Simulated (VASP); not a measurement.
# CaF2 (Fluorite): GW quasiparticle gap, part 3 of 5

Aim: the quasiparticle gap of CaF2 (Fluorite), and what it costs to get it. The cell is of the fluorite type, one of the forms listed for this formula. The start is a cell from a database of measured crystal structures.

VASP 6.6.1, plane waves and PAW; the level of theory is named at each step.

So far, quasiparticle gap on the mesh (eV): step 4 (evGW0) 11.2. Also gap on the k-mesh (eV): step 3 (empty bands, functional PBE) 7.30.

## (5) evGW

This step: evGW on PBE; plane waves and PAW (Ca_sv_GW, F_GW) (VASP 6.6.1).

The levels are updated in both G and W; wider gaps weaken the screening and open the gap further.

The input, INCAR:

```
SYSTEM = CaF2
PREC = Accurate
ENCUT = 520
ISMEAR = 0
SIGMA = 0.01
LREAL = .FALSE.
GGA = PE
NBANDS = 264
ALGO = EVGW
NELMGW = 4
ENCUTGW = 200
NOMEGA = 64
PRECFOCK = Fast
NBANDSGW = 24
LWAVE = .FALSE.
LCHARG = .FALSE.
```

The input, POSCAR:

```
CaF2
1.0
    0.0000000000      2.7310000000      2.7310000000
    2.7310000000      0.0000000000      2.7310000000
    2.7310000000      2.7310000000      0.0000000000
Ca F
1 2
Direct
    0.0000000000      0.0000000000      0.0000000000
    0.7500000000      0.7500000000      0.7500000000
    0.2500000000      0.2500000000      0.2500000000
```

The input, KPOINTS:

```
Automatic mesh
0
Gamma
4 4 4
0 0 0
```

The projector-augmented-wave data sets are Ca_sv_GW and F_GW (PBE family, release 64).

Run with:

```bash
mpirun -np 8 vasp_std
```

The log of the run:

```text
[banner, memory and clock lines left out]
running    8 mpi-ranks, on    1 nodes
 distrk:  each k-point on    8 cores,    1 groups
 distr:  one band on    1 cores,    8 groups

 POSCAR found type information on POSCAR CaF
 POSCAR found :  2 types and       3 ions
 [... a notice as in an earlier step ...]

 [... a notice as in an earlier step ...]

 LDA part: xc-table for (Slater+PW92), standard interpolation
 found WAVECAR, reading the header
 POSCAR, INCAR and KPOINTS ok, starting setup
 FFT: planning ... GRIDC
 FFT: planning ... GRID_SOFT
 FFT: planning ... GRID
 reading WAVECAR
 the WAVECAR file was read successfully
 initial charge from wavefunction
 available memory per node:     31.34 GB, setting MAXMEM to     32091

 The Fermi energy was updated, please check that it is located mid-gap
 values below the HOMO (VB) or above the LUMO (CB) will cause erroneous energies
 E-fermi :   4.6391

 calculate exact exchange contribution
 the WAVEDER file was read successfully
energies w=
    0.000    0.000    0.937    0.000    1.872    0.000    2.802    0.000
    3.727    0.000    4.643    0.000    5.551    0.000    6.448    0.000
    7.334    0.000    8.208    0.000    9.071    0.000    9.921    0.000
   10.760    0.000   11.587    0.000   12.404    0.000   13.212    0.000
   14.011    0.000   14.803    0.000   15.589    0.000   16.370    0.000
   17.148    0.000   17.925    0.000   18.702    0.000   19.481    0.000
   20.263    0.000   21.052    0.000   21.849    0.000   22.656    0.000
   23.475    0.000   24.310    0.000   25.163    0.000   26.037    0.000
   26.936    0.000   27.863    0.000   28.822    0.000   29.818    0.000
   30.857    0.000   31.944    0.000   33.085    0.000   34.290    0.000
   35.565    0.000   36.923    0.000   38.373    0.000   39.932    0.000
   41.616    0.000   43.444    0.000   45.441    0.000   47.637    0.000
   50.067    0.000   52.776    0.000   55.822    0.000   59.276    0.000
   63.231    0.000   67.811    0.000   73.181    0.000   79.567    0.000
   87.292    0.000   96.824    0.000  108.876    0.000  124.590    0.000
  145.909    0.000  176.434    0.000  223.680    0.000  306.369    0.000
 responsefunction array rank=     272
 LDA part: xc-table for (Slater+PW92), standard interpolation

 min. memory requirement per mpi rank    195.7 MB, per node   1566.0 MB

 allocating   8 responsefunctions rank=   272
 shmem allocating  64 responsefunctions rank=   272
 response function shared by NCSHMEM nodes    1
 Doing            8  frequencies on each core in blocks of           64
NQ=   1    0.0000    0.0000    0.0000,
|.........|.........|.........|.........|.........|.........|.........|.........
 performed        488000 updates of chi_q(r,r)
 total number of BLAS operations        262.12 Gflops
NQ=   2    0.2500    0.0000    0.0000,
|.........|.........|.........|.........|.........|.........|.........|.........
 performed       1432000 updates of chi_q(r,r)
 total number of BLAS operations        804.91 Gflops
NQ=   3    0.5000    0.0000    0.0000,
|.........|.........|.........|.........|.........|.........|.........|.........
 performed       2148000 updates of chi_q(r,r)
 total number of BLAS operations       1210.51 Gflops
NQ=   4    0.2500    0.2500    0.0000,
|.........|.........|.........|.........|.........|.........|.........|.........
 performed       3003000 updates of chi_q(r,r)
 total number of BLAS operations       1666.30 Gflops
NQ=   5    0.5000    0.2500    0.0000,
|.........|.........|.........|.........|.........|.........|.........|.........
 performed       4150000 updates of chi_q(r,r)
 total number of BLAS operations       2258.50 Gflops
NQ=   6   -0.2500    0.2500    0.0000,
|.........|.........|.........|.........|.........|.........|.........|.........
 performed       5170000 updates of chi_q(r,r)
 total number of BLAS operations       2827.60 Gflops
NQ=   7    0.5000    0.5000    0.0000,
|.........|.........|.........|.........|.........|.........|.........|.........
 performed       5835000 updates of chi_q(r,r)
 total number of BLAS operations       3171.26 Gflops
NQ=   8   -0.2500    0.5000    0.2500,
|.........|.........|.........|.........|.........|.........|.........|.........
 performed       6703000 updates of chi_q(r,r)
 total number of BLAS operations       3655.57 Gflops
 resolving degeneracies of screened two electron integrals

 calculate QP shifts <psi_nk| G(iteration)W_0 |psi_nk>: iteration 1
 allocating   8 responsefunctions rank=   272
 shmem allocating  64 responsefunctions rank=   272
 response function shared by NCSHMEM nodes    1
 Doing            8  frequencies on each core in blocks of           64
NQ=   1    0.0000    0.0000    0.0000,
|.........|.........|.........|.........|.........|.........|.........|.........
 performed        488000 updates of chi_q(r,r)
 total number of BLAS operations        262.12 Gflops
NQ=   2    0.2500    0.0000    0.0000,
|.........|.........|.........|.........|.........|.........|.........|.........
 performed       1432000 updates of chi_q(r,r)
 total number of BLAS operations        804.91 Gflops
NQ=   3    0.5000    0.0000    0.0000,
|.........|.........|.........|.........|.........|.........|.........|.........
 performed       2148000 updates of chi_q(r,r)
 total number of BLAS operations       1210.51 Gflops
NQ=   4    0.2500    0.2500    0.0000,
|.........|.........|.........|.........|.........|.........|.........|.........
 performed       3003000 updates of chi_q(r,r)
 total number of BLAS operations       1666.30 Gflops
NQ=   5    0.5000    0.2500    0.0000,
|.........|.........|.........|.........|.........|.........|.........|.........
 performed       4150000 updates of chi_q(r,r)
 total number of BLAS operations       2258.50 Gflops
NQ=   6   -0.2500    0.2500    0.0000,
|.........|.........|.........|.........|.........|.........|.........|.........
 performed       5170000 updates of chi_q(r,r)
 total number of BLAS operations       2827.60 Gflops
NQ=   7    0.5000    0.5000    0.0000,
|.........|.........|.........|.........|.........|.........|.........|.........
 performed       5835000 updates of chi_q(r,r)
 total number of BLAS operations       3171.26 Gflops
NQ=   8   -0.2500    0.5000    0.2500,
|.........|.........|.........|.........|.........|.........|.........|.........
 performed       6703000 updates of chi_q(r,r)
 total number of BLAS operations       3655.57 Gflops
 resolving degeneracies of screened two electron integrals

 calculate QP shifts <psi_nk| G(iteration)W_0 |psi_nk>: iteration 2
 allocating   8 responsefunctions rank=   272
 shmem allocating  64 responsefunctions rank=   272
 response function shared by NCSHMEM nodes    1
 Doing            8  frequencies on each core in blocks of           64
NQ=   1    0.0000    0.0000    0.0000,
|.........|.........|.........|.........|.........|.........|.........|.........
 performed        488000 updates of chi_q(r,r)
 total number of BLAS operations        262.12 Gflops
NQ=   2    0.2500    0.0000    0.0000,
|.........|.........|.........|.........|.........|.........|.........|.........
 performed       1432000 updates of chi_q(r,r)
 total number of BLAS operations        804.91 Gflops
NQ=   3    0.5000    0.0000    0.0000,
|.........|.........|.........|.........|.........|.........|.........|.........
 performed       2148000 updates of chi_q(r,r)
 total number of BLAS operations       1210.51 Gflops
NQ=   4    0.2500    0.2500    0.0000,
|.........|.........|.........|.........|.........|.........|.........|.........
 performed       3003000 updates of chi_q(r,r)
 total number of BLAS operations       1666.30 Gflops
NQ=   5    0.5000    0.2500    0.0000,
|.........|.........|.........|.........|.........|.........|.........|.........
 performed       4150000 updates of chi_q(r,r)
 total number of BLAS operations       2258.50 Gflops
NQ=   6   -0.2500    0.2500    0.0000,
|.........|.........|.........|.........|.........|.........|.........|.........
 performed       5170000 updates of chi_q(r,r)
 total number of BLAS operations       2827.60 Gflops
NQ=   7    0.5000    0.5000    0.0000,
|.........|.........|.........|.........|.........|.........|.........|.........
 performed       5835000 updates of chi_q(r,r)
 total number of BLAS operations       3171.26 Gflops
NQ=   8   -0.2500    0.5000    0.2500,
|.........|.........|.........|.........|.........|.........|.........|.........
 performed       6703000 updates of chi_q(r,r)
 total number of BLAS operations       3655.57 Gflops
 resolving degeneracies of screened two electron integrals

 calculate QP shifts <psi_nk| G(iteration)W_0 |psi_nk>: iteration 3
 allocating   8 responsefunctions rank=   272
 shmem allocating  64 responsefunctions rank=   272
 response function shared by NCSHMEM nodes    1
 Doing            8  frequencies on each core in blocks of           64
NQ=   1    0.0000    0.0000    0.0000,
|.........|.........|.........|.........|.........|.........|.........|.........
 performed        488000 updates of chi_q(r,r)
 total number of BLAS operations        262.12 Gflops
NQ=   2    0.2500    0.0000    0.0000,
|.........|.........|.........|.........|.........|.........|.........|.........
 performed       1432000 updates of chi_q(r,r)
 total number of BLAS operations        804.91 Gflops
NQ=   3    0.5000    0.0000    0.0000,
|.........|.........|.........|.........|.........|.........|.........|.........
 performed       2148000 updates of chi_q(r,r)
 total number of BLAS operations       1210.51 Gflops
NQ=   4    0.2500    0.2500    0.0000,
|.........|.........|.........|.........|.........|.........|.........|.........
 performed       3003000 updates of chi_q(r,r)
 total number of BLAS operations       1666.30 Gflops
NQ=   5    0.5000    0.2500    0.0000,
|.........|.........|.........|.........|.........|.........|.........|.........
 performed       4150000 updates of chi_q(r,r)
 total number of BLAS operations       2258.50 Gflops
NQ=   6   -0.2500    0.2500    0.0000,
|.........|.........|.........|.........|.........|.........|.........|.........
 performed       5170000 updates of chi_q(r,r)
 total number of BLAS operations       2827.60 Gflops
NQ=   7    0.5000    0.5000    0.0000,
|.........|.........|.........|.........|.........|.........|.........|.........
 performed       5835000 updates of chi_q(r,r)
 total number of BLAS operations       3171.26 Gflops
NQ=   8   -0.2500    0.5000    0.2500,
|.........|.........|.........|.........|.........|.........|.........|.........
 performed       6703000 updates of chi_q(r,r)
 total number of BLAS operations       3655.57 Gflops
 resolving degeneracies of screened two electron integrals

 calculate QP shifts <psi_nk| G(iteration)W_0 |psi_nk>: iteration 4
 entering main loop
```

The job ended after 97 s (8 MPI ranks of Intel Xeon 6975P-C (Granite Rapids), shared host; peak memory 2.1 GiB; 13 min of CPU time).

Parts of OUTCAR (step 5):

```text
   NELECT =      24.0000    total number of electrons

 E-fermi :   4.6391

 QP shifts <psi_nk| G(iteration)W_0 |psi_nk>: iteration 2
 k-point   1 :       0.0000    0.0000    0.0000
  band No. old QP-enery  QP-energies   sigma(KS)   T+V_ion+V_H  V^pw_x(r,r')   Z            occupation Imag(sigma)
    ...
      9      -3.5843      -4.6512     -23.8215      18.9604     -27.9908       0.8356       2.0000       0.0862
     10      -1.5341      -2.4926     -25.9893      23.3114     -30.2973       0.8380       2.0000       0.0774
     11      -1.5341      -2.4926     -25.9893      23.3114     -30.2973       0.8380       2.0000       0.0774
     12      -1.5341      -2.4926     -25.9893      23.3114     -30.2973       0.8380       2.0000       0.0774
     13       9.2537       9.6509      -7.8231      17.5133      -4.9280       0.9100       0.0000      -0.0477
     14      13.1547      13.9581     -10.5269      24.5856      -6.7376       0.8887       0.0000      -0.0783
     15      13.1547      13.9581     -10.5269      24.5856      -6.7376       0.8887       0.0000      -0.0783
     16      15.7746      16.6748     -13.8577      30.6784     -10.0066       0.8605       0.0000      -0.1083
    ...

 k-point   2 :       0.2500    0.0000    0.0000
  band No. old QP-enery  QP-energies   sigma(KS)   T+V_ion+V_H  V^pw_x(r,r')   Z            occupation Imag(sigma)
    ...
      9      -3.1407      -4.1795     -24.2543      19.8731     -28.4360       0.8374       2.0000       0.0835
     10      -2.1724      -3.1559     -24.9673      21.6213     -29.1599       0.8381       2.0000       0.0784
     11      -1.8217      -2.7945     -25.6283      22.6457     -29.9001       0.8380       2.0000       0.0781
     12      -1.8217      -2.7945     -25.6283      22.6457     -29.9001       0.8380       2.0000       0.0781
     13      10.7960      11.2314      -8.7784      20.0560      -5.9099       0.9041       0.0000      -0.0496
     14      13.2635      14.0723     -10.7805      24.9559      -7.0252       0.8868       0.0000      -0.0778
     15      13.2635      14.0723     -10.7805      24.9559      -7.0252       0.8868       0.0000      -0.0778
     16      15.1713      16.0228     -12.9839      29.1321      -9.1820       0.8716       0.0000      -0.1183
    ...

 QP shifts <psi_nk| G(iteration)W_0 |psi_nk>: iteration 3
 k-point   1 :       0.0000    0.0000    0.0000
  band No. old QP-enery  QP-energies   sigma(KS)   T+V_ion+V_H  V^pw_x(r,r')   Z            occupation Imag(sigma)
    ...
      9      -4.6512      -4.9561     -23.9717      18.9604     -27.9908       0.8468       2.0000       0.0742
     10      -2.4926      -2.7799     -26.1411      23.3114     -30.2973       0.8523       2.0000       0.0674
     11      -2.4926      -2.7799     -26.1411      23.3114     -30.2973       0.8523       2.0000       0.0674
     12      -2.4926      -2.7799     -26.1411      23.3114     -30.2973       0.8523       2.0000       0.0674
     13       9.6509       9.7542      -7.7498      17.5133      -4.9280       0.9180       0.0000      -0.0453
     14      13.9581      14.1309     -10.4348      24.5856      -6.7376       0.8967       0.0000      -0.0736
     15      13.9581      14.1309     -10.4348      24.5856      -6.7376       0.8967       0.0000      -0.0736
     16      16.6748      16.8700     -13.7754      30.6784     -10.0066       0.8555       0.0000      -0.1151
    ...

 QP shifts <psi_nk| G(iteration)W_0 |psi_nk>: iteration 4
 k-point   1 :       0.0000    0.0000    0.0000
  band No. old QP-enery  QP-energies   sigma(KS)   T+V_ion+V_H  V^pw_x(r,r')   Z            occupation Imag(sigma)
    ...
      9      -4.9561      -5.0368     -24.0113      18.9604     -27.9908       0.8507       2.0000       0.0714
     10      -2.7799      -2.8551     -26.1794      23.3114     -30.2973       0.8542       2.0000       0.0655
     11      -2.7799      -2.8551     -26.1794      23.3114     -30.2973       0.8542       2.0000       0.0655
     12      -2.7799      -2.8551     -26.1794      23.3114     -30.2973       0.8542       2.0000       0.0655
     13       9.7542       9.7797      -7.7314      17.5133      -4.9280       0.9230       0.0000      -0.0444
     14      14.1309      14.1717     -10.4094      24.5856      -6.7376       0.9004       0.0000      -0.0750
     15      14.1309      14.1717     -10.4094      24.5856      -6.7376       0.9004       0.0000      -0.0750
     16      16.8700      16.9526     -13.7146      30.6784     -10.0066       0.8802       0.0000      -0.0513
    ...

[... 16 parts as in an earlier step ...]

[... 22 further parts left out ...]
```

Numbers from this step:

```
quasiparticle gap on the mesh                 : 12.32 eV
smallest direct quasiparticle gap on the mesh : 12.63 eV
```

QP gap by iteration, by row:

```csv
iteration,gap (eV),direct gap (eV)
1,10.48,10.79
2,11.83,12.14
3,12.22,12.53
4,12.32,12.63
```

GW takes the gap from 7.297 to 12.316 eV. That is +1139 meV against evGW0 on PBE. The last pass still moved it by +101 meV. The value holds for 264 bands, ENCUTGW = 200 eV and this mesh, and isn't shown to be converged in them.

[end of part 3 of 5]

[Lines on the potential files, build, host, timing and source positions are cut from VASP's logs without a mark.]

[Logs are printed without paths, hosts, clocks, repeated set-up lines and the standing remarks that a program may print on its own settings, such as how far it seeks lower states.]

[Hosts, paths, dates, database ids (printed as entryN), source tags and the programs' standing remarks are cut or masked in the printed files.]

[Pressures printed for these runs are not shown converged in the cutoff: they can be off by several GPa and have the wrong sign.]

[In band tables of VASP the shares of atoms and orbitals are scaled to a sum of 1 inside the atoms' spheres.]
